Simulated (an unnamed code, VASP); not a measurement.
# Cs2AgBiBr6: VASP beside the unnamed code, part 2 of 2

Aim: how closely do two programs agree when they are given the same cell, functional and k mesh? The cell is taken from a series of runs on this material, whose earlier steps may have relaxed, scaled, displaced or heated it; both programs get it as it stands.

VASP 6.6.1 and the unnamed code.

So far: The starting structure; the unnamed code: single point, HSE06.

### 3. VASP: single point, HSE06

Level of this step: HSE06; plane waves and PAW (Cs_sv, Ag, Bi_d, Br) (VASP).

The same cell, functional and mesh now go to VASP, with its own data sets.

Lines of VASP's logs that name or quote its potential files are left out.

The run reads the wave functions of an earlier VASP run, which isn't shown here.

Input file INCAR:

```
SYSTEM = Cs2AgBiBr6
PREC = Accurate
ENCUT = 400
EDIFF = 1E-06
NELM = 100
ISMEAR = 0
SIGMA = 0.01
LREAL = .FALSE.
ALGO = Normal
LHFCALC = .TRUE.
AEXX = 0.25
GGA = PE
HFSCREEN = 0.208
LASPH = .TRUE.
NBANDS = 53
PRECFOCK = Fast
LORBIT = 11
LWAVE = .FALSE.
LCHARG = .FALSE.
ISIF = 2
```

Input file POSCAR:

```
Cs2AgBiBr6
1.0
    0.0000000000      5.9164724400      5.9164724400
    5.9164724400      0.0000000000      5.9164724400
    5.9164724400      5.9164724400      0.0000000000
Cs Ag Bi Br
2 1 1 6
Direct
    0.7500000000      0.7500000000      0.7500000000
    0.2500000000      0.2500000000      0.2500000000
    0.5000000000      0.5000000000      0.5000000000
    0.0000000000      0.0000000000      0.0000000000
    0.7523611006      0.2476388994      0.2476388994
    0.2476388994      0.2476388994      0.7523611006
    0.2476388994      0.7523611006      0.7523611006
    0.2476388994      0.7523611006      0.2476388994
    0.7523611006      0.2476388994      0.7523611006
    0.7523611006      0.7523611006      0.2476388994
```

Input file KPOINTS:

```
Automatic mesh
0
Gamma
2 2 2
0 0 0
```

PAW data sets: Cs_sv, Ag, Bi_d and Br (PBE family, release 64).

Run with:

```bash
$ export OMP_NUM_THREADS=3
$ mpirun -np 1 vasp_std
```

Numbers of over 12 decimals in the logs are rounded to 6 here.

What it wrote:

```text
[banner, memory and clock lines left out]
running    1 mpi-ranks, on    1 nodes
 distrk:  each k-point on    1 cores,    1 groups
 distr:  one band on    1 cores,    1 groups
 Offloading initialized ...    1 GPUs detected
 POSCAR found type information on POSCAR CsAgBiBr
 POSCAR found :  4 types and      10 ions
 LDA part: xc-table for (Slater+PW92), standard interpolation
 found WAVECAR, reading the header
 POSCAR, INCAR and KPOINTS ok, starting setup
 FFT: planning ... GRIDC
 FFT: planning ... GRID_SOFT
 FFT: planning ... GRID
 reading WAVECAR
 the WAVECAR file was read successfully
 initial charge from wavefunction
 entering main loop
       N       E                     dE             d eps       ncg     rms          rms(c)
DAV:   1    -0.350776001002E+02   -0.35078E+02   -0.16533E+00   358   0.757E+00    0.219E+00
DAV:   2    -0.350865605136E+02   -0.89604E-02   -0.20917E-01   333   0.216E+00    0.136E+00
DAV:   3    -0.350818563050E+02    0.47042E-02   -0.21398E-02   383   0.733E-01    0.865E-01
DAV:   4    -0.350813849491E+02    0.47136E-03   -0.31487E-03   364   0.218E-01    0.519E-01
DAV:   5    -0.350810669427E+02    0.31801E-03   -0.42503E-04   386   0.114E-01    0.304E-01
DAV:   6    -0.350809711131E+02    0.95830E-04   -0.17957E-04   346   0.635E-02    0.178E-01
DAV:   7    -0.350809532439E+02    0.17869E-04   -0.40169E-05   351   0.292E-02    0.105E-01
DAV:   8    -0.350809499216E+02    0.33224E-05   -0.68366E-06   354   0.136E-02    0.621E-02
DAV:   9    -0.350809504149E+02   -0.49331E-06   -0.25387E-06   250   0.875E-03
   1 F= -.35080950E+02 E0= -.35080950E+02  d E =-.133715E-22
```

From OUTCAR (step 3):

```text
ion  position               nearest neighbor table
   1  0.750  0.750  0.750-
   2  0.250  0.250  0.250-
   3  0.500  0.500  0.500-   5 2.99   6 2.99   7 2.99   8 2.99   9 2.99  10 2.99
   4  0.000  0.000  0.000-   5 2.93   6 2.93   7 2.93   8 2.93   9 2.93  10 2.93
   5  0.752  0.248  0.248-   4 2.93   3 2.99
   6  0.248  0.248  0.752-   4 2.93   3 2.99
   7  0.248  0.752  0.752-   4 2.93   3 2.99
   8  0.248  0.752  0.248-   4 2.93   3 2.99
   9  0.752  0.248  0.752-   4 2.93   3 2.99
  10  0.752  0.752  0.248-   4 2.93   3 2.99

  LATTYP: Found a face centered cubic cell.
 ALAT       =    11.8329448800

 Subroutine GETGRP returns: Found 48 space group operations
 (whereof 48 operations were pure point group operations)

The static configuration has the point symmetry O_h .

 Found      3 irreducible k-points:

   k-points           NKPTS =      3   k-points in BZ     NKDIM =      8   number of bands    NBANDS=     53

   dimension x,y,z NGX =    56 NGY =   56 NGZ =   56
   dimension x,y,z NGXF=   112 NGYF=  112 NGZF=  112

   ENCUT  =  400.0 eV  29.40 Ry    5.42 a.u.  13.64 13.64 13.64*2*pi/ulx,y,z

   NELECT =      86.0000    total number of electrons

 k-points in reciprocal lattice and weights: Automatic mesh
   0.00000000  0.00000000  0.00000000       0.125
   0.50000000  0.00000000  0.00000000       0.500
   0.50000000  0.50000000  0.00000000       0.375

  exchange ACFDT corr.  =         0.00000000  see jH, gK, PRB 81, 115126

 average (electrostatic) potential at core
       1 -45.4406       2 -45.4406       3 -70.7082       4-105.4143       5 -60.7838
       6 -60.7838       7 -60.7838       8 -60.7838       9 -60.7838      10 -60.7838

 E-fermi :  -0.6789

 k-point     1 :       0.0000    0.0000    0.0000
  band No.  band energies     occupation
    ...
     39      -1.5857      2.00000
     40      -1.5857      2.00000
     41      -1.5857      2.00000
     42      -1.4165      2.00000
     43      -1.4165      2.00000
     44       2.6666      0.00000
     45       2.6666      0.00000
     46       2.6666      0.00000
     47       4.0010      0.00000
     48       5.1737      0.00000
    ...

 k-point     2 :       0.5000    0.0000    0.0000
  band No.  band energies     occupation
    ...
     39      -1.8102      2.00000
     40      -1.8095      2.00000
     41      -1.7440      2.00000
     42      -1.7440      2.00000
     43      -1.6488      2.00000
     44       1.6467      0.00000
     45       3.6649      0.00000
     46       3.6649      0.00000
     47       5.3994      0.00000
     48       5.6413      0.00000
    ...

 k-point     3 :       0.5000    0.5000    0.0000
  band No.  band energies     occupation
    ...
     39      -1.9823      2.00000
     40      -1.9823      2.00000
     41      -1.5963      2.00000
     42      -1.4207      2.00000
     43      -0.7471      2.00000
     44       3.0303      0.00000
     45       3.0303      0.00000
     46       3.3093      0.00000
     47       4.4398      0.00000
     48       5.7052      0.00000
    ...

  Total       -4.7574667     -4.7574667     -4.7574667      0.0000000     -0.0000000      0.0000000
  in kB      -18.4021178    -18.4021178    -18.4021178      0.0000000     -0.0000000      0.0000000
  external PRESSURE =     -18.4021178 kB  Pullay stress =       0.0000000 kB

  energy-cutoff  :      400.00
  volume of cell :      414.21
      direct lattice vectors                 reciprocal lattice vectors
     0.000000000  5.916472440  5.916472440    -0.084509816  0.084509816  0.084509816
     5.916472440  0.000000000  5.916472440     0.084509816 -0.084509816  0.084509816
     5.916472440  5.916472440  0.000000000     0.084509816  0.084509816 -0.084509816

 POSITION                                       TOTAL-FORCE (eV/Angst)
 -----------------------------------------------------------------------------------
      8.87471      8.87471      8.87471         0.000000      0.000000      0.000000
      2.95824      2.95824      2.95824        -0.000000     -0.000000     -0.000000
      5.91647      5.91647      5.91647         0.000000     -0.000000     -0.000000
      0.00000      0.00000      0.00000         0.000000      0.000000      0.000000
      2.93030      5.91647      5.91647        -0.217408      0.000000      0.000000
      5.91647      5.91647      2.93030         0.000000      0.000000     -0.217408
      8.90265      5.91647      5.91647         0.217408      0.000000      0.000000
      5.91647      2.93030      5.91647         0.000000     -0.217408      0.000000
      5.91647      8.90265      5.91647         0.000000      0.217408      0.000000
      5.91647      5.91647      8.90265         0.000000      0.000000      0.217408
 -----------------------------------------------------------------------------------
    total drift:                               -0.000032      0.000034     -0.000031

  FREE ENERGIE OF THE ION-ELECTRON SYSTEM (eV)
  ---------------------------------------------------
  free  energy   TOTEN  =       -35.0809504149 eV

  energy  without entropy=      -35.0809504149  energy(sigma->0) =      -35.08095041

 total charge
# of ion       s       p       d       tot
------------------------------------------
    1        2.142   4.744   0.008   6.894
    2        2.142   4.744   0.008   6.894
    3        0.155   0.099   9.418   9.673
    4        1.706   0.807   9.968  12.481
    5        1.603   3.271   0.006   4.880
    6        1.603   3.271   0.006   4.880
    7        1.603   3.271   0.006   4.880
    8        1.603   3.271   0.006   4.880
    9        1.603   3.271   0.006   4.880
   10        1.603   3.271   0.006   4.880
--------------------------------------------------
tot         15.764  30.018  19.440  65.221
```

The gap is read on the k-mesh alone, so it is an upper bound where the band edges lie off the mesh.

### 4. Comparison

Known differences besides the potentials themselves: exact exchange at q = 0 is treated differently, which shows on coarse meshes; VASP keeps PBE cores, the unnamed code makes them for the functional; fixed occupations in the unnamed code, narrow Gaussian smearing in VASP; the data sets hold 94 valence electrons in the unnamed code (on its PAW soft_1 files) and 86 in VASP; the cutoff is 420 eV in the unnamed code and 400 eV in VASP; VASP takes a coarser grid for exact exchange (PRECFOCK = Fast). Total energies have different zeros and are not compared.

Both answers:

| quantity | unnamed code | VASP | difference |
| --- | --- | --- | --- |
| gap on the k mesh (eV) | 2.392 | 2.394 | -0.002 |

A gap on the mesh is an upper bound, since the band edges may lie between its points; neither run holds spin-orbit coupling, which can move the band edges of a compound of Bi.

### 5. What came out

| Quantity | Value |
| --- | --- |
| difference in gap on the k mesh (single point, HSE06) | -0.0021 eV |

In words: The difference in gap on the k mesh is -0.0021 eV (single point, HSE06), within the 0.08 eV picked in this series as the mark of a large difference. The data sets hold unlike numbers of valence electrons (94 in the unnamed code and 86 in VASP), so part of the differences may come from the potentials. Such differences can come from data sets, numerical settings and the points named under the comparisons, not from the functional's error against experiment.

[Lines on the potential files, build, host, timing and source positions are cut from VASP's logs without a mark.]

[Logs are printed without paths, hosts, clocks, repeated set-up lines and the standing remarks that a program may print on its own settings, such as how far it seeks lower states.]

[Hosts, paths, dates, database ids (printed as entryN), source tags and the programs' standing remarks are cut or masked in the printed files.]

[VASP runs that did not converge can be left out without a line of their own.]
